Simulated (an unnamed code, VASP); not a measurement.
## Cross-check of BaCo2As2 between VASP and the unnamed code

One calculation is typed for both programs; each brings its own data sets and cutoff. How far apart do they land? The cell is taken from a series of VASP runs on this material, whose earlier steps may have relaxed, scaled or displaced it; both programs get it as it stands.

Method: plane waves, with VASP 6.6.1 beside it; relaxation of cell and atoms at PBEsol and relaxation of cell and atoms at LDA, in the unnamed code.

**1. The structure**

The structure is tetragonal, space group I4/mmm (No. 139). The conventional cell has a = 3.894 Å, b = 3.894 Å, c = 12.535 Å, α = 90.00°, β = 90.00°, γ = 90.00°. Nearest to Ba lie 8 As at 3.35 Å and 8 Co at 3.69 Å. Nearest to As lie 4 Co at 2.30 Å and 4 Ba at 3.35 Å. Co has 4 As at 2.30 Å and 4 Co at 2.75 Å and 4 Ba at 3.69 Å nearest. Farther neighbours are not listed.

Coordinates:

```cif
data_structure
_symmetry_space_group_name_H-M 'P 1'
_symmetry_Int_Tables_number 1
_cell_length_a 6.8455
_cell_length_b 6.8455
_cell_length_c 6.8455
_cell_angle_alpha 146.949
_cell_angle_beta 146.949
_cell_angle_gamma 47.439
_cell_volume 95.05
loop_
_atom_site_label
_atom_site_type_symbol
_atom_site_fract_x
_atom_site_fract_y
_atom_site_fract_z
_atom_site_occupancy
Ba1 Ba 0.00000 0.00000 0.00000 1
As2 As 0.34749 0.34749 0.00000 1
As3 As 0.65251 0.65251 0.00000 1
Co4 Co 0.25000 0.75000 0.50000 1
Co5 Co 0.75000 0.25000 0.50000 1
```

**2. VASP: relaxation of cell and atoms, PBEsol**

The relaxed volume is the usual yardstick between codes: its relative difference is about their pressure difference at one cell divided by the bulk modulus.

Lines of VASP's logs that name or quote its potential files are left out.

Contents of INCAR:

```
SYSTEM = BaCo2As2
PREC = Accurate
ENCUT = 450
EDIFF = 1E-06
NELM = 100
ISMEAR = 1
SIGMA = 0.15
LREAL = .FALSE.
ALGO = Normal
GGA = PS
NBANDS = 30
ISPIN = 2
MAGMOM = 0 0 0 2 2
LASPH = .TRUE.
LMAXMIX = 4
LORBIT = 11
LWAVE = .FALSE.
LCHARG = .FALSE.
KPAR = 8
IBRION = 2
NSW = 50
ISIF = 3
EDIFFG = -0.006
```

Contents of POSCAR:

```
BaCo2As2
1.0
   -1.9471605976      1.9471605976      6.2672517017
    1.9471605976     -1.9471605976      6.2672517017
    1.9471605976      1.9471605976     -6.2672517017
Ba As Co
1 2 2
Direct
    0.0000000000      0.0000000000      0.0000000000
    0.3474857528      0.3474857528      0.0000000000
    0.6525142472      0.6525142472      0.0000000000
    0.2500000000      0.7500000000      0.5000000000
    0.7500000000      0.2500000000      0.5000000000
```

Contents of KPOINTS:

```
Automatic mesh
0
Gamma
10 10 10
0 0 0
```

Potentials, in the order of the species: Ba_sv, As and Co (PBE family, release 64).

The run is started by

```bash
$ mpirun -np 8 vasp_std
```

Numbers of over 12 decimals in the logs are rounded to 6 here.

Log:

```text
[banner, memory and clock lines left out]
running    8 mpi-ranks, on    1 nodes
 distrk:  each k-point on    1 cores,    8 groups
 distr:  one band on    1 cores,    1 groups

 POSCAR found type information on POSCAR BaAsCo
 POSCAR found :  3 types and       5 ions
|                                                                             |
|           W    W    AA    RRRRR   N    N  II  N    N   GGGG   !!!           |
|           W    W   A  A   R    R  NN   N  II  NN   N  G    G  !!!           |
|           W    W  A    A  R    R  N N  N  II  N N  N  G       !!!           |
|           W WW W  AAAAAA  RRRRR   N  N N  II  N  N N  G  GGG   !            |
|           WW  WW  A    A  R   R   N   NN  II  N   NN  G    G                |
|           W    W  A    A  R    R  N    N  II  N    N   GGGG   !!!           |
|                                                                             |
|     For optimal performance we recommend to set                             |
|       NCORE = 2 up to number-of-cores-per-socket                            |
|     NCORE specifies how many cores store one orbital (NPAR=cpu/NCORE).      |
|     This setting can greatly improve the performance of VASP for DFT.       |
|     The default, NCORE=1 might be grossly inefficient on modern             |
|     multi-core architectures or massively parallel machines. Do your        |
|     Unfortunately you need to use the default for GW and RPA                |
|     calculations (for HF NCORE is supported but not extensively tested      |
|     yet).                                                                   |
|                                                                             |

|                                                                             |
|               ----> ADVICE to this user running VASP <----                  |
|                                                                             |
|     You enforced a specific xc type in the INCAR file but a different       |
|     [... a line on the potential file left out ...]
|     I HOPE YOU KNOW WHAT YOU ARE DOING!                                     |
|                                                                             |

 LDA part: xc-table for (Slater+PW92), standard interpolation
 POSCAR, INCAR and KPOINTS ok, starting setup
 FFT: planning ... GRIDC
 FFT: planning ... GRID_SOFT
 FFT: planning ... GRID
 WAVECAR not read
 entering main loop
       N       E                     dE             d eps       ncg     rms          rms(c)
DAV:   1     0.259392112066E+03    0.25939E+03   -0.14822E+04 12240   0.114E+03
DAV:   2    -0.121049822146E+02   -0.27150E+03   -0.25622E+03 12622   0.278E+02
DAV:   3    -0.336801328188E+02   -0.21575E+02   -0.20894E+02 15104   0.911E+01
DAV:   4    -0.344026046009E+02   -0.72247E+00   -0.71717E+00 16990   0.155E+01
DAV:   5    -0.344223671345E+02   -0.19763E-01   -0.19749E-01 15932   0.237E+00    0.212E+01
DAV:   6    -0.506093054794E+02   -0.16187E+02   -0.95689E+01 15346   0.127E+02    0.408E+01
DAV:   7    -0.313136367872E+02    0.19296E+02   -0.35874E+01 15336   0.898E+01    0.673E+00
DAV:   8    -0.310743161704E+02    0.23932E+00   -0.52428E+00 19022   0.184E+01    0.339E+00
DAV:   9    -0.310604691507E+02    0.13847E-01   -0.51117E-01 17146   0.586E+00    0.115E+00
DAV:  10    -0.310626226810E+02   -0.21535E-02   -0.51721E-02 15622   0.123E+00    0.564E-01
DAV:  11    -0.310619572298E+02    0.66545E-03   -0.43435E-03 16082   0.494E-01    0.369E-01
DAV:  12    -0.310618605155E+02    0.96714E-04   -0.11288E-03 14672   0.212E-01    0.184E-01
DAV:  13    -0.310618717764E+02   -0.11261E-04   -0.31001E-04 17422   0.158E-01    0.659E-02
DAV:  14    -0.310618779550E+02   -0.61785E-05   -0.44544E-05 16376   0.455E-02    0.311E-02
DAV:  15    -0.310618780690E+02   -0.11407E-06   -0.56014E-06 15618   0.147E-02
   1 F= -.31061878E+02 E0= -.31061948E+02  d E =-.310619E+02  mag=     0.8059
[... from here on, the cycles between the ionic steps are left out ...]
   2 F= -.31061725E+02 E0= -.31061784E+02  d E =0.152850E-03  mag=     0.8069
   3 F= -.31061853E+02 E0= -.31061917E+02  d E =0.255668E-04  mag=     0.8053
   4 F= -.31061870E+02 E0= -.31061936E+02  d E =0.842173E-05  mag=     0.8047
   5 F= -.31061874E+02 E0= -.31061941E+02  d E =0.395700E-05  mag=     0.8045
   6 F= -.31061876E+02 E0= -.31061944E+02  d E =0.218848E-05  mag=     0.8045
   7 F= -.31061877E+02 E0= -.31061945E+02  d E =0.154562E-05  mag=     0.8044
   8 F= -.31061878E+02 E0= -.31061950E+02  d E =0.749105E-08  mag=     0.8044
   9 F= -.31061877E+02 E0= -.31061944E+02  d E =0.100174E-05  mag=     0.8044
  10 F= -.31061877E+02 E0= -.31061947E+02  d E =0.109294E-05  mag=     0.8044
  11 F= -.31061877E+02 E0= -.31061945E+02  d E =0.128844E-05  mag=     0.8044
 curvature:  -0.00 expect dE=-0.284E-07 dE for cont linesearch -0.230E-07
 ZBRENT: interpolating
 opt :   0.0154  next Energy=   -31.061877 (dE= 0.128E-05)
 bond charge predicted
       N       E                     dE             d eps       ncg     rms          rms(c)
DAV:   1    -0.310618767955E+02   -0.19691E-07   -0.74804E-09  6204   0.108E-03    0.191E-04
DAV:   2    -0.310618768012E+02   -0.57216E-08   -0.80797E-09  6210   0.107E-03
  12 F= -.31061877E+02 E0= -.31061946E+02  d E =0.126781E-05  mag=     0.8044
 curvature:  -0.00 expect dE=-0.516E-08 dE for cont linesearch -0.316E-08
 trial: gam= 0.00000 g(F)=  0.146E-05 g(S)=  0.772E-05 ort =-0.266E-04 (trialstep = 0.803E+00)
 search vector abs. value=  0.918E-05
 reached required accuracy - stopping structural energy minimisation
```

From OUTCAR (step 2):

```text
ion  position               nearest neighbor table
   1  0.000  0.000  0.000-   3 3.35   3 3.35   2 3.35   3 3.35   2 3.35   2 3.35   3 3.35   2 3.35
                             4 3.69   4 3.69   5 3.69   5 3.69   5 3.69   4 3.69   4 3.69   5 3.69
   2  0.347  0.347  0.000-   4 2.30   5 2.30   4 2.30   5 2.30   1 3.35   1 3.35   1 3.35   1 3.35

  LATTYP: Found a body centered tetragonal cell.
 ALAT       =     3.8943211952
 C/A-ratio  =     3.2186619375

 Subroutine GETGRP returns: Found 16 space group operations
 (whereof 16 operations were pure point group operations)

The static configuration has the point symmetry D_4h.

 Found    102 irreducible k-points:

   k-points           NKPTS =    102   k-points in BZ     NKDIM =    102   number of bands    NBANDS=     30

   dimension x,y,z NGX =    48 NGY =   48 NGZ =   48
   dimension x,y,z NGXF=    96 NGYF=   96 NGZF=   96

   ENCUT  =  450.0 eV  33.07 Ry    5.75 a.u.  11.84 11.84 11.84*2*pi/ulx,y,z

   NELECT =      38.0000    total number of electrons

 k-points in reciprocal lattice and weights: Automatic mesh
   0.00000000  0.00000000  0.00000000       0.001
   0.10000000 -0.00000000  0.00000000       0.008
   0.20000000 -0.00000000  0.00000000       0.008
   0.30000000  0.00000000  0.00000000       0.008
   0.40000000 -0.00000000  0.00000000       0.008
   0.50000000 -0.00000000  0.00000000       0.004
   0.10000000  0.10000000  0.00000000       0.008
   0.20000000  0.10000000  0.00000000       0.016
   0.30000000  0.10000000  0.00000000       0.016
[...]
-0.40000000 -0.40000000  0.40000000       0.002
   0.50000000  0.50000000  0.50000000       0.001

 average (electrostatic) potential at core
       1 -33.6903       2 -48.1983       3 -48.1983       4 -81.9937       5 -81.9937

 E-fermi :   6.2144

 spin component 1
 k-point     1 :       0.0000    0.0000    0.0000
  band No.  band energies     occupation
    ...
     15       4.7270      1.00000
     16       5.2062      1.00000
     17       5.4377      1.00000
     18       5.4377      1.00000
     19       5.6146      1.00000
     20       6.2945      0.11185
     21       8.5544     -0.00000
     22       8.5544     -0.00000
     23       8.7632     -0.00000
     24       9.4303      0.00000
    ...

 k-point     2 :       0.1000   -0.0000    0.0000
  band No.  band energies     occupation
    ...
     15       4.7336      1.00000
     16       5.1559      1.00000
     17       5.2714      1.00000
     18       5.3166      1.00000
     19       5.8115      1.00048
     20       6.3456     -0.00666
     21       8.1456     -0.00000
     22       8.3613     -0.00000
     23       8.5784     -0.00000
     24       9.7825      0.00000
    ...

 k-point     3 :       0.2000   -0.0000    0.0000
  band No.  band energies     occupation
    ...
     15       4.8294      1.00000
     16       5.0109      1.00000
     17       5.0336      1.00000
     18       5.1078      1.00000
     19       6.1440      0.85293
     20       6.2408      0.35362
     21       7.9516     -0.00000
     22       7.9809     -0.00000
     23       8.3850     -0.00000
     24       9.6544      0.00000
    ...

 k-point     4 :       0.3000    0.0000    0.0000
  band No.  band energies     occupation
    ...
     15       4.7651      1.00000
     16       4.7828      1.00000
     17       4.8397      1.00000
     18       5.0197      1.00000
     19       6.0490      1.03278
     20       6.5397     -0.00447
     21       7.5918     -0.00000
     22       7.6751     -0.00000
     23       8.6567     -0.00000
     24       9.6691      0.00000
    ...

 k-point     5 :       0.4000   -0.0000    0.0000
  band No.  band energies     occupation
    ...
     15       4.4657      1.00000
     16       4.5639      1.00000
     17       4.7625      1.00000
     18       4.9257      1.00000
     19       6.1925      0.62255
     20       6.7992     -0.00000
     21       7.2824     -0.00000
     22       7.5459     -0.00000
     23       8.4889     -0.00000
     24       9.4758      0.00000
    ...

 k-point     6 :       0.5000   -0.0000    0.0000
  band No.  band energies     occupation
    ...
     14       4.1696      1.00000
     15       4.4085      1.00000
     16       4.4532      1.00000
     17       4.7704      1.00000
     18       4.8207      1.00000
     19       6.4808     -0.01538
     20       6.8212     -0.00000
     21       6.9480     -0.00000
     22       7.6949     -0.00000
     23       8.3273     -0.00000
    ...

  Total       -0.0191815     -0.0191815     -0.0079956      0.0000000      0.0000000      0.0000000
  in kB       -0.3233247     -0.3233247     -0.1347750      0.0000000      0.0000000      0.0000000
  external PRESSURE =      -0.2604748 kB  Pullay stress =       0.0000000 kB

  energy-cutoff  :      450.00
  volume of cell :       95.05
      direct lattice vectors                 reciprocal lattice vectors
    -1.947177561  1.947177561  6.267324108     0.000000000  0.256781924  0.079778864
     1.947177561 -1.947177561  6.267324108     0.256781924  0.000000000  0.079778864
     1.947177561  1.947177561 -6.267324108     0.256781924  0.256781924  0.000000000

 POSITION                                       TOTAL-FORCE (eV/Angst)
 -----------------------------------------------------------------------------------
      0.00000      0.00000      0.00000         0.000000      0.000000      0.000000
      0.00000      0.00000      4.35561         0.000000      0.000000      0.003889
      0.00000      0.00000      8.17903        -0.000000     -0.000000     -0.003889
      1.94718     -0.00000      3.13366         0.000000      0.000000      0.000000
     -0.00000      1.94718      3.13366         0.000000      0.000000      0.000000
 -----------------------------------------------------------------------------------
    total drift:                                0.000000     -0.000000      0.000000

  FREE ENERGIE OF THE ION-ELECTRON SYSTEM (eV)
  ---------------------------------------------------
  free  energy   TOTEN  =       -31.0618768012 eV

  energy  without entropy=      -31.0620835573  energy(sigma->0) =      -31.06194572

 reached required accuracy - stopping structural energy minimisation

 total charge
# of ion       s       p       d       tot
------------------------------------------
    1        2.008   5.575   0.398   7.981
    2        1.213   1.580   0.084   2.878
    3        1.213   1.580   0.084   2.878
    4        0.428   0.500   7.471   8.399
    5        0.428   0.500   7.471   8.399
--------------------------------------------------
tot          5.290   9.735  15.508  30.534

 magnetization (x)
# of ion       s       p       d       tot
------------------------------------------
    1        0.002   0.000   0.014   0.016
    2        0.000  -0.001  -0.001  -0.002
    3        0.000  -0.001  -0.001  -0.002
    4        0.006  -0.001   0.380   0.385
    5        0.006  -0.001   0.380   0.385
--------------------------------------------------
tot          0.014  -0.004   0.771   0.781

[... 6 further parts left out ...]
```

CONTCAR:

```
BaCo2As2
   1.00000000000000
    -1.9471775613200892    1.9471775613200892    6.2673241083200208
     1.9471775613200892   -1.9471775613200892    6.2673241083200208
     1.9471775613200892    1.9471775613200892   -6.2673241083200208
  Ba              As              Co
     1     2     2
Direct
     0.0000000000000000    0.0000000000000000    0.0000000000000000
     0.3474859378410767    0.3474859378410767    0.0000000000000000
     0.6525140621589235    0.6525140621589235    0.0000000000000000
     0.2500000000000000    0.7500000000000000    0.5000000000000000
     0.7500000000000000    0.2500000000000000    0.5000000000000000
```

The magnetic state follows from one typed start and may not be the lowest. Harder data sets than Ba_sv exist (the GW ones), and pressures, volumes and forces can shift noticeably with them. The PAW data sets were made with PBE, which is usual practice but a small mismatch for other functionals. The run keeps the 16 symmetry operations of its start, so it cannot find a distortion of lower symmetry.

(Part 1 of 3 ends here.)

[Lines on the potential files, build, host, timing and source positions are cut from VASP's logs without a mark.]

[Logs are printed without paths, hosts, clocks, repeated set-up lines and the standing remarks that a program may print on its own settings, such as how far it seeks lower states.]

[Hosts, paths, dates, database ids (printed as entryN), source tags and the programs' standing remarks are cut or masked in the printed files.]
